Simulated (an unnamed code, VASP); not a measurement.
# MgF2 (Sellaite): VASP beside the unnamed code

Wanted: the spread between two codes on one cell, functional and k mesh. The cell is taken from a series of runs on this material, whose earlier steps may have relaxed, scaled, displaced or heated it; both programs get it as it stands.

Calculated with the unnamed code; plane waves, with VASP 6.6.1 beside it; PBE.

## 1. Starting point

It takes space group P4_2/mnm (No. 136, tetragonal). Conventional cell: a = 4.625 Å, b = 4.625 Å, c = 3.052 Å, α = 90.00°, β = 90.00°, γ = 90.00°. Mg has 6 F at 1.98 to 2.00 Å nearest. Nearest to F lie 3 Mg at 1.98 to 2.00 Å. Farther neighbours and most contacts between anions are not listed.

Structure file:

```cif
data_structure
_symmetry_space_group_name_H-M 'P4_2/mnm'
_symmetry_Int_Tables_number 136
_cell_length_a 4.6250
_cell_length_b 4.6250
_cell_length_c 3.0520
_cell_angle_alpha 90.000
_cell_angle_beta 90.000
_cell_angle_gamma 90.000
_cell_volume 65.28
loop_
_atom_site_label
_atom_site_type_symbol
_atom_site_symmetry_multiplicity
_atom_site_Wyckoff_symbol
_atom_site_fract_x
_atom_site_fract_y
_atom_site_fract_z
_atom_site_occupancy
Mg1 Mg 2 a 0.00000 0.00000 0.00000 1
F1 F 4 f 0.30300 0.30300 0.00000 1
```

## 2. VASP: single point, PBE

A single point takes one fixed geometry, so differences don't come from the geometry; what else differs is listed under the comparison.

Lines of VASP's logs that name or quote its potential files are left out.

The input, INCAR:

```
SYSTEM = MgF2
PREC     = Accurate       ! precision mode
ENCUT    = 520            ! plane-wave cutoff, eV
EDIFF    = 1E-7           ! SCF threshold, eV
ISMEAR   = 0              ! smearing method
SIGMA    = 0.01           ! smearing width, eV
LREAL    = .False.        ! projectors in reciprocal space
LASPH    = .True.         ! aspherical terms in the spheres
NELM     = 100            ! most SCF steps
ALGO     = Normal         ! electronic algorithm
ISIF     = 2              ! what is computed and relaxed
LWAVE    = .False.        ! write WAVECAR
LCHARG   = .True.         ! write CHGCAR
GGA      = PE             ! functional
LELF     = .True.         ! ELF
LVHAR    = .True.       
NBANDS   = 25             ! bands
```

The input, POSCAR:

```
MgF2
1.0
    4.6250000000      0.0000000000      0.0000000000
    0.0000000000      4.6250000000      0.0000000000
    0.0000000000      0.0000000000      3.0520000000
Mg F
2 4
Direct
    0.0000000000      0.0000000000      0.0000000000
    0.5000000000      0.5000000000      0.5000000000
    0.3030000000      0.3030000000      0.0000000000
    0.1970000000      0.8030000000      0.5000000000
    0.6970000000      0.6970000000      0.0000000000
    0.8030000000      0.1970000000      0.5000000000
```

The input, KPOINTS:

```
regular mesh
0
Gamma
  6 6 8
  0 0 0
```

Potentials, in the order of the species: Mg and F (PBE family, release 64).

On the command line:

```
> mpirun -np 1 vasp_std > vasp.out
```

Numbers of over 12 decimals in the logs are rounded to 6 here.

The program printed:

```text
[banner, memory and clock lines left out]
POSCAR found type information on POSCAR MgF
 POSCAR found :  2 types and       6 ions
 LDA part: xc-table for (Slater+PW92), standard interpolation
 POSCAR, INCAR and KPOINTS ok, starting setup
 FFT: planning ... GRIDC
 FFT: planning ... GRID_SOFT
 FFT: planning ... GRID
 WAVECAR not read
 entering main loop
N       E                     dE             d eps       ncg     rms          rms(c)
DAV:   1     0.162049810750E+03    0.16205E+03   -0.17889E+04  2644   0.120E+03
DAV:   2    -0.264252714301E+02   -0.18848E+03   -0.18087E+03  3062   0.285E+02
DAV:   3    -0.340564887919E+02   -0.76312E+01   -0.76079E+01  3167   0.547E+01
DAV:   4    -0.340969543564E+02   -0.40466E-01   -0.40460E-01  2795   0.454E+00
DAV:   5    -0.340971516368E+02   -0.19728E-03   -0.19728E-03  3104   0.311E-01    0.101E+01
DAV:   6    -0.314595111559E+02    0.26376E+01   -0.81390E+00  2849   0.205E+01    0.296E+00
DAV:   7    -0.314800586549E+02   -0.20547E-01   -0.87009E-02  2643   0.194E+00    0.191E+00
DAV:   8    -0.315103330872E+02   -0.30274E-01   -0.56811E-02  2576   0.228E+00    0.204E-01
DAV:   9    -0.315104418856E+02   -0.10880E-03   -0.11146E-03  3234   0.235E-01    0.799E-02
DAV:  10    -0.315109499512E+02   -0.50807E-03   -0.47035E-04  2598   0.151E-01    0.181E-02
DAV:  11    -0.315109492942E+02    0.65706E-06   -0.82696E-06  3200   0.247E-02    0.345E-03
DAV:  12    -0.315109497690E+02   -0.47478E-06   -0.11063E-06  2631   0.814E-03    0.840E-04
DAV:  13    -0.315109497683E+02    0.63937E-09   -0.85743E-08  2320   0.227E-03
   1 F= -.31510950E+02 E0= -.31510950E+02  d E =-.466593E-56
```

OUTCAR, selected parts (step 2):

```text
 ion  position               nearest neighbor table
   1  0.000  0.000  0.000-   3 1.98   5 1.98   4 2.00   6 2.00   4 2.00   6 2.00   2 3.61   2 3.61
                             2 3.61   2 3.61   2 3.61   2 3.61   2 3.61   2 3.61
   2  0.500  0.500  0.500-   4 1.98   6 1.98   5 2.00   3 2.00   3 2.00   5 2.00   1 3.61   1 3.61
                             1 3.61   1 3.61   1 3.61   1 3.61   1 3.61   1 3.61
   3  0.303  0.303  0.000-   1 1.98   2 2.00   2 2.00
   4  0.197  0.803  0.500-   2 1.98   1 2.00   1 2.00
   5  0.697  0.697  0.000-   1 1.98   2 2.00   2 2.00
   6  0.803  0.197  0.500-   2 1.98   1 2.00   1 2.00

----------------------------------------------------------------------------------------

  volume of cell :      65.2842

  direct lattice vectors                    reciprocal lattice vectors
     4.625000000  0.000000000  0.000000000     0.216216216  0.000000000  0.000000000
     0.000000000  4.625000000  0.000000000     0.000000000  0.216216216  0.000000000
     0.000000000  0.000000000  3.052000000     0.000000000  0.000000000  0.327653997

 Following reciprocal coordinates:
            Coordinates               Weight
  0.000000  0.000000  0.000000      1.000000
  0.166667  0.000000  0.000000      4.000000
  0.333333  0.000000  0.000000      4.000000
  0.500000  0.000000  0.000000      2.000000
  0.166667  0.166667  0.000000      4.000000
  0.333333  0.166667  0.000000      8.000000
  0.500000  0.166667  0.000000      4.000000
  0.333333  0.333333  0.000000      4.000000
  0.500000  0.333333  0.000000      4.000000
  0.500000  0.500000  0.000000      1.000000
[...]
24      16.7245      0.00000
     25      16.8124      0.00000

 k-point    17 :       0.5000    0.1667    0.1250
  band No.  band energies     occupation
      1     -21.5484      2.00000
      2     -21.5484      2.00000
      3     -21.0937      2.00000
      4     -21.0937      2.00000
      5      -4.4539      2.00000
      6      -4.4539      2.00000
      7      -3.2780      2.00000
      8      -3.2780      2.00000
      9      -2.9011      2.00000
     10      -2.9011      2.00000
     11      -2.4340      2.00000
     12      -2.4340      2.00000
     13      -2.2152      2.00000
     14      -2.2152      2.00000
     15      -1.6532      2.00000
     16      -1.6532      2.00000
     17       8.8303      0.00000
     18       8.8303      0.00000
     19      12.1988      0.00000
     20      12.1988      0.00000
     21      14.6437      0.00000
     22      14.6437      0.00000
     23      16.1607      0.00000
     24      16.1607      0.00000
     25      17.0459      0.00000

 k-point    18 :       0.3333    0.3333    0.1250
  band No.  band energies     occupation
      1     -21.6149      2.00000
      2     -21.3944      2.00000
      3     -21.1819      2.00000
      4     -21.0966      2.00000
      5      -4.6117      2.00000
      6      -4.2422      2.00000
      7      -3.5168      2.00000
      8      -3.1321      2.00000
      9      -2.9346      2.00000
     10      -2.6661      2.00000
     11      -2.5657      2.00000
     12      -2.4336      2.00000
     13      -2.3180      2.00000
     14      -2.0247      2.00000
     15      -1.8209      2.00000
     16      -1.6239      2.00000
     17       8.4409      0.00000
     18      10.5106      0.00000
     19      10.5388      0.00000
     20      12.1532      0.00000
     21      14.7382      0.00000
     22      15.3281      0.00000
     23      15.5313      0.00000
     24      16.8793      0.00000
     25      16.8834      0.00000

 k-point    19 :       0.5000    0.3333    0.1250
  band No.  band energies     occupation
      1     -21.4913      2.00000
      2     -21.4913      2.00000
      3     -21.1548      2.00000
      4     -21.1548      2.00000
      5      -4.4162      2.00000
      6      -4.4162      2.00000
      7      -3.3854      2.00000
      8      -3.3854      2.00000
      9      -2.7733      2.00000
     10      -2.7733      2.00000
     11      -2.4237      2.00000
     12      -2.4237      2.00000
     13      -2.1833      2.00000
     14      -2.1833      2.00000
     15      -1.7838      2.00000
     16      -1.7838      2.00000
     17       9.4265      0.00000
     18       9.4265      0.00000
     19      11.2943      0.00000
     20      11.2943      0.00000
     21      15.2648      0.00000
     22      15.2648      0.00000
     23      16.4990      0.00000
     24      16.4990      0.00000
     25      16.9320      0.00000

 [... further k-points ...]

------------------------ aborting loop because EDIFF is reached ----------------------------------------

  FORCE on cell =-STRESS in cart. coord.  units (eV):
  Direction    XX          YY          ZZ          XY          YZ          ZX
  --------------------------------------------------------------------------------------
  augment    72.74255    72.74255    71.86411    -0.00000     0.00000     0.00000
  -------------------------------------------------------------------------------------
  Total        1.4731666      1.4731666      1.5675100     -0.0000000      0.0000000      0.0000000
  in kB       36.1538419     36.1538419     38.4691784     -0.0000000      0.0000000      0.0000000
  external PRESSURE =      36.9256207 kB  Pullay stress =       0.0000000 kB

 VOLUME and BASIS-vectors are now :
 -----------------------------------------------------------------------------
  energy-cutoff  :      520.00
  volume of cell :       65.28
      direct lattice vectors                 reciprocal lattice vectors
     4.625000000  0.000000000  0.000000000     0.216216216  0.000000000  0.000000000
     0.000000000  4.625000000  0.000000000     0.000000000  0.216216216  0.000000000
     0.000000000  0.000000000  3.052000000     0.000000000  0.000000000  0.327653997

 POSITION                                       TOTAL-FORCE (eV/Angst)
 -----------------------------------------------------------------------------------
      0.00000      0.00000      0.00000         0.000000     -0.000000      0.000000
      2.31250      2.31250      1.52600         0.000000     -0.000000      0.000000
      1.40137      1.40137      0.00000        -0.015732     -0.015732      0.000000
      0.91113      3.71387      1.52600         0.015732     -0.015732      0.000000
      3.22363      3.22363      0.00000         0.015732      0.015732      0.000000
      3.71387      0.91113      1.52600        -0.015732      0.015732      0.000000
 -----------------------------------------------------------------------------------
    total drift:                                0.000000     -0.000000     -0.000000

  FREE ENERGIE OF THE ION-ELECTRON SYSTEM (eV)
  ---------------------------------------------------
  free  energy   TOTEN  =       -31.5109497683 eV

  energy  without entropy=      -31.5109497683  energy(sigma->0) =      -31.51094977

[... 5 further parts left out ...]
```

The run ends at a pressure of 3.69 GPa, with forces up to 0.022 eV/Å.

## 3. The unnamed code: single point, PBE

The unnamed code runs on its default PAW (the set named soft_2) files.

The same cell, functional and mesh now go to the unnamed code, which takes its cutoff from its data sets.

The input, input.yaml:

```yaml
crystal:
  lattice:
    - [4.625, 0.0, 0.0]
    - [0.0, 4.625, 0.0]
    - [0.0, 0.0, 3.052]
  atoms:
    - { symbol: Mg, position: [0.0, 0.0, 0.0] }
    - { symbol: Mg, position: [0.5, 0.5, 0.5] }
    - { symbol: F, position: [0.303, 0.303, 0.0] }
    - { symbol: F, position: [0.197, 0.803, 0.5] }
    - { symbol: F, position: [0.697, 0.697, 0.0] }
    - { symbol: F, position: [0.803, 0.197, 0.5] }
kpoints:
  mp_grid: { grid: [6, 6, 8] }
hamiltonian:
  xc: pbe
scf:
  occupations: { method: fixed }
  n_extra_bands: 44
output:
  optics: { e_range: [0, 25], de: 0.1, sigma: 0.2 }
```

On the command line:

```
> dft run input.yaml --threads 3 --pin off --max-ram 92160MiB --backend cuda --events-out ev --progress --plain --runs-dir out --devices 1 --max-vram 13GiB
```

The program printed:

```text
scf.n_extra_bands = 44 over 24 filled bands (N_el = 48.0): the run solves 68 bands
GPUs: using 1 of 1 available (devices: 1).
Engine: dft, x86_64-unknown-linux-gnu
Pseudopotentials: kind: paw
Pseudopotential: Mg, paw, valence charge 10, recommended cutoff 420 eV (normal), Mg.paw
Pseudopotential: F, paw, valence charge 7, recommended cutoff 420 eV (normal), F.paw
Functional definition: PBE
  parameter kappa = 0.804
  parameter beta = 0.066725
  exchange = pbe_x(kappa = kappa, mu = beta*pi^2/3)
  correlation = pbe_c(beta = beta)
device memory: the entry about to start is reckoned to put 3.5 GiB on a device that reports 46.7 GiB free (of which the cap on the GPU budget leaves the run 13.0 GiB)
GPU FFT provider: cuFFT
GPU libraries: cuBLAS 13.8.2, cuFFT 12.4.0, cuSOLVER 12.3.4
Crystal: 6 atoms, lattice volume = 65.284 Å³
Basis set: ecut = 420 eV, 1259 PW (Γ)
Bands: 68, of which v1, the nominal top of the filled ones, is band 24 counted from 1 (23 counted from 0)
Symmetry: 16 space group operations
Space group: P42/mnm (ITA 136), of the structure as read, at distance tolerance 4.0e-5 Å
k-points: 50 of 288
Non-local potential: Mg, projectors of the file, l = 0: 3, l = 1: 2, l = 2: 1
Non-local potential: F, projectors of the file, l = 0: 2, l = 1: 2, l = 2: 1
PAW form: soft (Blöchl's): semilocal exchange-correlation on the pseudo side does not see the compensation charge
PAW one-centre angular grid: Mg, 110 points (default); XC on 64 Gauss nodes
PAW one-centre angular grid: F, 110 points (default); XC on 64 Gauss nodes
Initial density: superposition of atomic densities (neutral atoms: chi_scale 0, normalization atom), corrected by the library's trained network
Initial wavefunctions: pseudopotential atomic-orbital guess
GPU buffer pool allocated for 24576 grid points (all kernels)
GPU transforms: local potential and band sums: pruned to the plane-wave sphere, on 32×32×24
Functional: x = pbe(κ = 0.804, μ = 0.219515), c = pbe(β = 0.066725)
SCF iter   1: F=—  HF=-7091.069489 eV  |F-HF|=—  |Δ(HF+E_count)|=         —  Δρ=6.76e-4  dr2=1.74e-4  ethr=1.77e-3  ⟨swp⟩=4.4  Hψ=12139  notcnv=0  defer=2041
preconditioner: auto → Resta (q_TF=auto, 2.592 Å⁻¹)  ε∞=1.6  [insulator: Δε(μ)=7.128 eV  Ē_g=34.875 eV  n_scr=18 (ndim 8)  ℏωp=26.0 eV  f_vac=0.092  ε∞_Penn≈1.6]
SCF iter   2: F=—  HF=-7091.069683 eV  |F-HF|=—  |Δ(HF+E_count)|=   1.94e-4  Δρ=3.75e-4  dr2=6.14e-5  ethr=3.63e-7  ⟨swp⟩=2.0  Hψ=5155  notcnv=0  defer=2096
SCF iter   3: F=—  HF=-7091.069971 eV  |F-HF|=—  |Δ(HF+E_count)|=   2.88e-4  Δρ=2.18e-4  dr2=1.71e-5  ethr=1.28e-7  ⟨swp⟩=2.0  Hψ=2704  notcnv=0  defer=2096
SCF iter   4: F=—  HF=-7091.069840 eV  |F-HF|=—  |Δ(HF+E_count)|=   1.31e-4  Δρ=2.43e-5  dr2=1.90e-7  ethr=3.57e-8  ⟨swp⟩=2.0  Hψ=2150  notcnv=0  defer=2000
SCF iter   5: F=—  HF=-7091.070097 eV  |F-HF|=—  |Δ(HF+E_count)|=   2.57e-4  Δρ=1.20e-5  dr2=4.61e-8  ethr=3.96e-10  ⟨swp⟩=2.0  Hψ=2489  notcnv=0  defer=2000
SCF iter   6: F=—  HF=-7091.070097 eV  |F-HF|=—  |Δ(HF+E_count)|=   1.19e-7  Δρ=3.15e-6  dr2=3.20e-9  ethr=9.60e-11  ⟨swp⟩=2.0  Hψ=2192  notcnv=0  defer=2000
SCF iter   7: F=—  HF=-7091.070097 eV  |F-HF|=—  |Δ(HF+E_count)|=   3.24e-9  Δρ=2.04e-7  dr2=1.63e-11  ethr=6.66e-12  ⟨swp⟩=2.8  Hψ=2489  notcnv=0  defer=2000
SCF iter   8: F=-7091.070097 eV  HF=-7091.070097 eV  |F-HF|=0.00e0  |Δ(HF+E_count)|=  4.55e-11  Δρ=2.25e-8  dr2=1.97e-13  ethr=1.00e-12  ⟨swp⟩=12.7  Hψ=23966  notcnv=0
SCF 1 converged in 8 iterations: F = -7091.070097 eV  dr2 = 1.97e-13
  greatest PAW one-centre occupation: 1.000 electrons in one spin orbital (limit 2), on the Mg atom at site 1 (counted from 0), in its partial waves of l = 0
device memory: the entry about to start is reckoned to put 0.1 GiB on a device that reports 43.2 GiB free (of which the cap on the GPU budget leaves the run 13.0 GiB)
Optics k sum: 0 of 50 k-points
Optics k sum: 3 of 50 k-points
[...]
Optics k sum: 50 of 50 k-points
device memory: the entry about to start is reckoned to put 0.1 GiB on a device that reports 56.9 GiB free (of which the cap on the GPU budget leaves the run 13.0 GiB)
SCF converged after 8 iterations
Free energy (F): -7091.070097 eV
Harris-Foulkes:  -7091.070097 eV  (|F-HF|=0.00e0)
Internal energy: -7091.070097 eV  (E = F + TS)
E sigma→0 (E₀):  -7091.070097 eV
Fermi energy:    2.439494 eV
--- Per-component energies (eV) ---
  E_band       = -818.078708
  E_kinetic    = 987.649788
  E_local      = -5308.392414  (includes V_loc(G=0)·N_el)
  E_nonlocal   = 483.933956
  E_hartree    = 1914.123371
  E_xc         = -380.943408
  E_vxc        = -488.813063  (∫ρ·V_xc dr)
  E_paw        = -1387.884915  (= ΣΔE_a)
  E_vpaw       = -320.712064  (= ΣTr[D̂ρ^β])
  E_aug_tail   = 0.008348  (compensation charges beyond the density's cutoff)
  E_ewald      = -3399.564823
  E_smearing   = -0.000000  (= −TS)
  E_closure    = 0.000000  (closes the sum)
  Σ components = -7091.070097   (vs F -7091.070097, Δ=0.00e0)
--- Band table (eV; the first three rows and the last of 50) ---
  k-point 0: bands = [... 20 lower, 1.7170, 2.1201, 2.1201, 2.4395, 9.5742, 14.7310, 14.7310, 16.2111, ... 40 higher]
  k-point 1: bands = [... 20 lower, 1.4261, 2.0684, 2.0684, 2.3640, 10.0390, 15.0820, 15.0820, 16.4127, ... 40 higher]
  k-point 2: bands = [... 20 lower, 0.8413, 1.9213, 1.9213, 2.1364, 11.2088, 15.9635, 15.9635, 16.5136, ... 40 higher]
  k-point 49: bands = [... 20 lower, 1.8322, 1.8322, 1.9617, 1.9617, 15.7851, 15.7851, 15.7922, 15.7922, ... 40 higher]
```

Run time: 21 s. Hardware: 1 × NVIDIA H100 80GB HBM3 (shared by up to 6 runs) with 3 threads of AMD EPYC 7R13 (Zen 3), shared host; peak memory 1.6 GiB.

The column dr2 measures how far the density is from self-consistency, as an energy; F and HF (Harris–Foulkes) agree once it is small.

## 4. Comparison

Known differences besides the potentials themselves: fixed occupations in the unnamed code, narrow Gaussian smearing in VASP; the data sets hold 48 valence electrons in the unnamed code (on its default PAW (the set named soft_2) files) and 32 in VASP; the cutoff is 420 eV in the unnamed code and 520 eV in VASP. Total energies have different zeros and are not compared.

Compared:

```csv
quantity,unnamed code,VASP,difference
gap on the k mesh (eV),7.135,7.095,+0.040
```

A gap on the mesh is an upper bound, since the band edges may lie between its points.

## 5. What came out

| Property | Result |
| --- | --- |
| difference in gap on the k mesh (single point, PBE) | 0.040 eV |

The difference in gap on the k mesh is 0.040 eV (single point, PBE), within the 0.08 eV picked in this series as the mark of a large difference. The data sets hold unlike numbers of valence electrons (48 in the unnamed code and 32 in VASP), so part of the differences may come from the potentials. How closely two codes agree says nothing of how well the functional describes the real material.

[Lines on the potential files, build, host, timing and source positions are cut from VASP's logs without a mark.]

[Logs are printed without paths, hosts, clocks, repeated set-up lines and the standing remarks that a program may print on its own settings, such as how far it seeks lower states.]

[Hosts, paths, dates, database ids (printed as entryN), source tags and the programs' standing remarks are cut or masked in the printed files.]

[VASP runs that did not converge can be left out without a line of their own.]
